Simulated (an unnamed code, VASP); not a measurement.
# TaN: VASP beside the unnamed code, part 2 of 2

One calculation is typed for both programs; each brings its own data sets. How far apart do they land? The cell is taken from a series of runs on this material, whose earlier steps may have relaxed, scaled, displaced or heated it; both programs get it as it stands.

VASP 6.6.1 and the unnamed code.

So far: Starting point; VASP: zone-centre phonons, r2SCAN.

**3. The unnamed code: zone-centre phonons, r2SCAN**

Level of this step: the unnamed code beside VASP: Kohn-Sham DFT, plane waves, r2SCAN (unnamed code).

The unnamed code runs on its default PAW (the set named soft_2) files.

The same cell, functional, mesh and smearing now go to the unnamed code, which takes its cutoff from its data sets.

File input.yaml:

```yaml
crystal:
  lattice:
    - [2.9046473742, 0.0, 0.0]
    - [-1.4523236871, 2.5154984151, 0.0]
    - [0.0, 0.0, 2.8589374236]
  atoms:
    - { symbol: Ta, position: [0.3333333333, 0.6666666667, 0.5] }
    - { symbol: "N", position: [0.0, 0.0, 0.0] }
kpoints:
  mp_grid: { grid: [16, 16, 16] }
hamiltonian:
  xc: r2scan
scf:
  occupations: { method: methfessel_paxton, width: 0.15 }
output:
  eigenvalues: true
phonons:
  method: dfpt
  qmesh: [2, 2, 2]
  temperatures: { t_max: 1000, t_step: 50 }
  qpath:
    path:
      - [[0.0, 0.0, 0.0], [0.5, 0.0, 0.0], [0.33333333, 0.33333333, 0.0], [0.0, 0.0, 0.0], [0.0, 0.0, 0.5], [0.5, 0.0, 0.5], [0.33333333, 0.33333333, 0.5], [0.0, 0.0, 0.5]]
      - [[0.5, 0.0, 0.5], [0.5, 0.0, 0.0]]
      - [[0.33333333, 0.33333333, 0.5], [0.33333333, 0.33333333, 0.0]]
    npoints: 10
```

Run with:

```
> dft run input.yaml --threads 4 --pin off --max-ram 7168MiB --backend cpu --events-out ev --progress --plain --runs-dir out
```

Numbers of over 12 decimals in the logs are rounded to 6 here.

Log:

```text
Warning: phonons: the dynamical matrix that this run interpolates holds no multipole term above the dipole-dipole one, and a site of this crystal is no centre of inversion, so its interpolated transverse optical and acoustic branches and sound speeds can stay off near Gamma, and the density of states and the thermodynamics with them. What a run solves at a wave vector of phonons.qpoints, Gamma apart, where the deck admits one, is free of this, and under fd what a larger phonons.supercell samples
Engine: dft, aarch64-unknown-linux-gnu
Pseudopotentials: kind: paw
Pseudopotential: Ta, paw, valence charge 13, recommended cutoff 500 eV (meta_gga), Ta.paw
Pseudopotential: N, paw, valence charge 5, recommended cutoff 500 eV (meta_gga), N.paw
Functional definition: r2SCAN
  parameter k0 = 0.174
  parameter k1 = 0.065
  parameter a1 = 4.9479
  exchange = r2scan_x(k0 = k0, k1 = k1, a1 = a1)
  correlation = r2scan_c
Crystal: 2 atoms, lattice volume = 20.889 Å³
Basis set: ecut = 500 eV, 539 PW (Γ), exchange–correlation on 120×120×120 points (125 copies of the dense FFT grid, shifted against one another)
Bands: 13, of which v1, the nominal top of the filled ones, is band 9 counted from 1 (8 counted from 0)
Symmetry: 12 space group operations
k-points: 1098 of 4096 (irreducible under 2 space group operations, time reversal used)
Non-local potential: Ta, projectors of the file, l = 0: 3, l = 1: 2, l = 2: 2, l = 3: 1
Non-local potential: N, projectors of the file, l = 0: 2, l = 1: 2, l = 2: 1
PAW form: soft (Blöchl's): semilocal exchange-correlation on the pseudo side does not see the compensation charge
PAW frozen core: Ta, regenerated for the run's functional (the file was generated under x = pbe(κ = 0.804, μ = 0.219515), c = pbe(β = 0.066725))
PAW frozen core: N, regenerated for the run's functional (the file was generated under x = pbe(κ = 0.804, μ = 0.219515), c = pbe(β = 0.066725))
PAW one-centre angular grid: Ta, 590 points (default); XC on 160 Gauss nodes
PAW one-centre angular grid: N, 302 points (default); XC on 160 Gauss nodes
Initial density: superposition of atomic densities (neutral atoms: chi_scale 0, normalization atom), corrected by the library's trained network
Initial wavefunctions: pseudopotential atomic-orbital guess
Functional: x = r2scan, c = r2scan; τ floored in thin density (d = 2e-4 eV/Å³)
SCF iter   1: F=—  HF=-10331.671280 eV  |F-HF|=—  |Δ(HF+E_count)|=         —  Δρ=1.15e-2  dr2=9.53e-3  dr2_τ=1.33e-1  ethr=1.77e-3  ⟨swp⟩=5.7  Hψ=75506  notcnv=0
preconditioner: auto → none  [insulator: Δε(μ)=0.110 eV  Ē_g=11.978 eV  σ=0.150 eV  W_gap=0.57  n_scr=8 (ndim 8)  ℏωp=25.7 eV  f_vac=0.000  D(μ)=0.06/eV (n_scr^D=0)  ε∞_Penn≈5.6]
SCF iter   2: F=—  HF=-10331.778903 eV  |F-HF|=—  |Δ(HF+E_count)|=   1.08e-1  S|Δr|=    0.00e0  Δρ=8.14e-3  dr2=8.24e-3  dr2_τ=6.79e-4  ethr=5.29e-5  ⟨swp⟩=2.3  Hψ=36064  notcnv=0
SCF iter   3: F=—  HF=-10331.782315 eV  |F-HF|=—  |Δ(HF+E_count)|=   3.41e-3  S|Δr|=    0.00e0  Δρ=5.53e-3  dr2=5.59e-3  dr2_τ=8.24e-4  ethr=4.58e-5  ⟨swp⟩=2.0  Hψ=19762  notcnv=0
SCF iter   4: F=—  HF=-10331.781377 eV  |F-HF|=—  |Δ(HF+E_count)|=   9.38e-4  S|Δr|=    0.00e0  Δρ=2.08e-3  dr2=9.30e-4  dr2_τ=6.07e-5  ethr=3.11e-5  ⟨swp⟩=2.0  Hψ=17155  notcnv=0
SCF iter   5: F=—  HF=-10331.781218 eV  |F-HF|=—  |Δ(HF+E_count)|=   1.59e-4  S|Δr|=    0.00e0  Δρ=9.74e-5  dr2=5.30e-7  dr2_τ=1.17e-7  ethr=5.17e-6  ⟨swp⟩=2.0  Hψ=18715  notcnv=0
SCF iter   6: F=—  HF=-10331.781220 eV  |F-HF|=—  |Δ(HF+E_count)|=   2.33e-6  S|Δr|=    0.00e0  Δρ=5.69e-5  dr2=6.55e-7  dr2_τ=4.32e-8  ethr=2.94e-9  ⟨swp⟩=2.5  Hψ=24161  notcnv=0
SCF iter   7: F=—  HF=-10331.781220 eV  |F-HF|=—  |Δ(HF+E_count)|=   6.77e-8  S|Δr|=    0.00e0  Δρ=9.20e-6  dr2=1.77e-8  dr2_τ=1.31e-9  ethr=2.94e-9  ⟨swp⟩=2.0  Hψ=18577  notcnv=0
SCF iter   8: F=—  HF=-10331.781220 eV  |F-HF|=—  |Δ(HF+E_count)|=  3.24e-10  S|Δr|=    0.00e0  Δρ=3.57e-6  dr2=2.72e-9  dr2_τ=1.79e-10  ethr=9.85e-11  ⟨swp⟩=2.3  Hψ=19363  notcnv=0
SCF iter   9: F=—  HF=-10331.781220 eV  |F-HF|=—  |Δ(HF+E_count)|=  2.62e-10  S|Δr|=    0.00e0  Δρ=6.62e-7  dr2=9.48e-11  dr2_τ=6.28e-12  ethr=1.51e-11  ⟨swp⟩=2.2  Hψ=18504  notcnv=0
SCF iter  10: F=-10331.781220 eV  HF=-10331.781220 eV  |F-HF|=7.28e-12  |Δ(HF+E_count)|=  7.28e-12  S|Δr|=    0.00e0  Δρ=2.70e-8  dr2=8.14e-14  dr2_τ=2.13e-14  ethr=1.00e-12  ⟨swp⟩=6.2  Hψ=62465  notcnv=0
SCF 1 converged in 10 iterations: F = -10331.781220 eV  dr2 = 8.14e-14
  greatest PAW one-centre occupation: 0.998 electrons in one spin orbital (limit 2), on the Ta atom at site 0 (counted from 0), in its partial waves of l = 0
Basis set: ecut = 500 eV, 539 PW (Γ), exchange–correlation on 96×96×96 points (64 copies of the dense FFT grid, shifted against one another)
k-points: 270 of 4096 (time reversal used)
Initial density: read from a saved state, or passed on in memory by an earlier SCF of this step, an earlier step, the calling program or the single point that the run made first
iter 1 solved again at ethr=1.18e-7 eV; its pass at ethr=3.10e-3 eV (dr2=2.13e-5 eV) is discarded
SCF iter   1: F=—  HF=-10331.781227 eV  |F-HF|=—  |Δ(HF+E_count)|=         —  Δρ=1.28e-6  dr2=3.02e-10  dr2_τ=5.28e-11  ethr=1.18e-7  ⟨swp⟩=3.7  Hψ=28668  notcnv=0
eigensolver tolerance schedule: the retry pair's looser diagonalisation over-reported the residual by 70366.90 of it (diagonalisation noise at an unbounded share of the residual, at the tolerance the schedule requests for it); recorded, not acted on — ethr = c·dr2/N_el stays at c = 1.0e-1
preconditioner: auto → none  [insulator: Δε(μ)=0.107 eV  Ē_g=11.973 eV  σ=0.150 eV  W_gap=0.56  n_scr=8 (ndim 8)  ℏωp=25.7 eV  f_vac=0.000  D(μ)=0.05/eV (n_scr^D=0)  ε∞_Penn≈5.6]
SCF iter   2: F=—  HF=-10331.781227 eV  |F-HF|=—  |Δ(HF+E_count)|=   5.85e-7  S|Δr|=    0.00e0  Δρ=1.23e-6  dr2=3.95e-10  dr2_τ=9.98e-11  ethr=1.68e-12  ⟨swp⟩=3.7  Hψ=8614  notcnv=0
SCF iter   3: F=—  HF=-10331.781227 eV  |F-HF|=—  |Δ(HF+E_count)|=  9.64e-11  S|Δr|=    0.00e0  Δρ=3.59e-7  dr2=3.15e-11  dr2_τ=8.92e-12  ethr=1.68e-12  ⟨swp⟩=2.3  Hψ=4608  notcnv=0
SCF iter   4: F=-10331.781227 eV  HF=-10331.781227 eV  |F-HF|=5.46e-12  |Δ(HF+E_count)|=  3.64e-12  S|Δr|=    0.00e0  Δρ=1.96e-7  dr2=8.45e-12  dr2_τ=1.75e-12  ethr=1.00e-12  ⟨swp⟩=2.2  Hψ=9114  notcnv=0
SCF 2 converged in 4 iterations: F = -10331.781227 eV  dr2 = 8.45e-12
phonons: the bands overlap, so this run is a metal and interpolates without the dipole-dipole term. If the crystal is really an insulator or semiconductor, its LO-TO splitting is missing
DFPT response loops at Γ: preconditioner auto → Kerker (q_TF=auto, 2.661 Å⁻¹) (partly filled bands, converged f_vac=0.000); β = 1.00, the filter's whole step (`scf.mixing.beta` (0.50) is not read by the response loops under this deck's `scf.mixing.preconditioner`; to damp them name `kerker` or `kerker_dos`, under which they read `scf.mixing.beta`, and type it under 1.00, their step now; both keys bind the ground state too); Broyden in place of MSR1
NSCF: frozen V_eff on 270 k-points
WARN: eigensolver did not converge in 3 slots of this pass, the one above among them; of largest residual over every band (k=11): 1 band(s) unlocked (lowest unlocked band 12, counted from 0; max residual 1.34e-5 eV among the unlocked bands, 1.34e-5 eV over every band); of lowest unlocked band (k=11): band 12
NSCF: frozen V_eff on 1314 k-points
DFPT response loops at q = (0, 0, -0.5) (fractional): mixed as the last ones told, above
NSCF: frozen V_eff on 1314 k-points
DFPT response loops at q = (0, -0.5, 0) (fractional): mixed as the last ones told, above
NSCF: frozen V_eff on 1314 k-points
DFPT response loops at q = (0, -0.5, -0.5) (fractional): mixed as the last ones told, above
SCF converged after 10 iterations
Stability not checked: this state was not tested for a lower state beside it, because cold or Methfessel-Paxton smearing, or corrected tetrahedra, fill the levels in a way that the test cannot read (fill_not_monotonic; see scf.lower_state_search)
Free energy (F): -10331.781220 eV
Harris-Foulkes:  -10331.781220 eV  (|F-HF|=7.28e-12)
Internal energy: -10331.781240 eV  (E = F + TS)
E sigma→0 (E₀):  -10331.781225 eV
Entropy (-TS):   0.000021 eV (0.010 meV/atom)
Fermi energy:    20.915129 eV
--- Per-component energies (eV) ---
  E_band       = -56.255938
  E_kinetic    = 503.879179
  E_local      = -582.733405  (includes V_loc(G=0)·N_el)
  E_nonlocal   = 59.944557
  E_hartree    = 198.731350
  E_xc         = -266.566839
  E_vxc        = -309.567457  (∫ρ·V_xc dr)
  E_paw        = -8552.583440  (= ΣΔE_a)
  E_vpaw       = -141.109704  (= ΣTr[D̂ρ^β])
  E_aug_tail   = 0.000086  (compensation charges beyond the density's cutoff)
  E_vtau       = 15.868107  (kinetic-family band-sum trace: ∫τ·v_τ [+ j·A + Jᵃ·Aᵃ] dr)
  E_ewald      = -1691.666883
  E_core_change = -0.785845  (= ΣΔE_core)
  E_smearing   = 0.000021  (= −TS)
  E_closure    = 0.000000  (closes the sum)
  Σ components = -10331.781220   (vs F -10331.781220, Δ=0.00e0)
--- Band table (eV; the first three rows and the last of 1098) ---
  k-point 0: bands = [... 5 lower, 15.9668, 15.9668, 16.3740, 17.6958, 23.6395, 24.7818, 24.7818, 25.3404]
  k-point 1: bands = [... 5 lower, 16.0011, 16.0011, 16.0224, 17.9994, 23.7858, 24.1693, 24.1693, 25.8019]
  k-point 2: bands = [... 5 lower, 15.2814, 16.0995, 16.0995, 18.6417, 23.3190, 23.3190, 24.1862, 26.1936]
  k-point 1097: bands = [... 5 lower, 12.8293, 13.6597, 16.4666, 19.6727, 25.5153, 26.2554, 27.3341, 28.7427]
--- Phonons (Γ-DFPT): 4 representative perturbations + reference, on 1098 of 4096 k-points (Σ response iterations 27) ---
  k mesh reduced under 2 symmetry operations, with k and −k counted as one. Each operation leaves every solved perturbation unchanged. A smaller set is not considered because the functional reads the kinetic-energy density
  ASR residual: 5.318e-4 → 0.000e0 eV/Å²; symmetrization residual: 8.642e-7 eV/Å²
  ASR residual per site (eV/Å²): 3.77e-5 5.32e-4
  Γ frequencies (cm⁻¹): 0.00 0.00 0.00 558.23 558.23 585.83
--- Phonons (arbitrary-q DFPT): 4 irreducible q on the 2×2×2 mesh ---
  q = [0.0000, 0.0000, 0.0000] (star 1, of the zone-centre solve; hermiticity 1.05e-7, symmetrization 1.58e-11): -0.00 0.00 0.00 558.23 558.23 585.83
  q = [0.0000, 0.0000, -0.5000] (star 1, 4 solved perturbations in 1854 linear systems a pass and spin channel, the states on 657 of 4096 k-point pairs; hermiticity 8.75e-11, symmetrization 4.37e-11): 158.60 158.60 300.86 514.27 514.27 670.15
  q = [0.0000, -0.5000, 0.0000] (star 3, 6 solved perturbations on 657 of 4096 k-point pairs; hermiticity 5.39e-8, symmetrization 4.71e-15): 186.17 187.91 284.07 555.34 595.04 626.33
  q = [0.0000, -0.5000, -0.5000] (star 3, 6 solved perturbations on 657 of 4096 k-point pairs; hermiticity 1.71e-7, symmetrization 8.71e-15): 207.41 249.32 254.67 584.13 626.58 631.88
  sum rule: each row above includes the acoustic sum rule's correction from the zone centre's row sums; it moved no ω² by more than (3.21 cm⁻¹)²
  mesh force constants: q→R imaginary residual 9.58e-18; ASR residual 5.318e-4 → 0.000e0 eV/Å²; symmetrization residual 3.553e-14 eV/Å²
  interpolated dispersion: 93 rows × 6 modes
  density of states and harmonic sums: on the 24×24×22 q-mesh, interpolated from the force constants of a 2×2×2 supercell (no non-analytic term)
  largest difference from the sums on the solved wave vectors: F 5.72e-2 eV, S 8.95e-5 and C_V 3.23e-5 eV/K
  zero-point energy: 0.149613 eV/cell   skipped modes (ω ≤ 0): 3   left out of the sums: 3.95e-5 of the cell's modes: C_V's classical limit lies that fraction below 3 k_B per atom; for a crystal, a wire or a layer, F and S can be off by more, and a phonons.interpolated_qmesh denser along its periods is the remedy for the sampling
```

Wall time 6.3 min (4 threads of Arm Neoverse V2, shared host).

**4. Comparison**

Known differences besides the potentials themselves: VASP keeps PBE cores, the unnamed code makes them for the functional; VASP's run holds the zone centre alone; the data sets hold 18 valence electrons in the unnamed code (on its default PAW (the set named soft_2) files) and 16 in VASP; the cutoff is 500 eV in the unnamed code and 660 eV in VASP; VASP uses finite displacements, the unnamed code perturbation theory. Total energies have different zeros and are not compared.

Compared:

```tsv
quantity	unnamed code	VASP	difference
optical mode 1 to 2 (cm⁻¹)	558.2	560.4	-0.38 %
optical mode 3 (cm⁻¹)	585.8	585.9	-0.01 %
```

Modes are paired by rising frequency, not by their patterns, so a pair may set unlike modes beside each other; they are those without the splitting of longitudinal modes.

**5. Summary of results**

```yaml
r_m_s_difference_of_the_optical_zone_centre_modes_each_program_s_sorted_by_frequency_zone_centre_phonons_r2scan: 1.7 cm⁻¹
```

**Reading.** The r.m.s. difference of the optical zone-centre modes, each program's sorted by frequency is 1.7 cm⁻¹ (zone-centre phonons, r2SCAN). The data sets hold unlike numbers of valence electrons (18 in the unnamed code and 16 in VASP), so part of the differences may come from the potentials. Such differences can come from data sets, numerical settings and the points named under the comparisons, not from the functional's error against experiment.

[Lines on the potential files, build, host, timing and source positions are cut from VASP's logs without a mark.]

[Logs are printed without paths, hosts, clocks, repeated set-up lines and the standing remarks that a program may print on its own settings, such as how far it seeks lower states.]

[Hosts, paths, dates, database ids (printed as entryN), source tags and the programs' standing remarks are cut or masked in the printed files.]

[VASP runs that did not converge can be left out without a line of their own.]
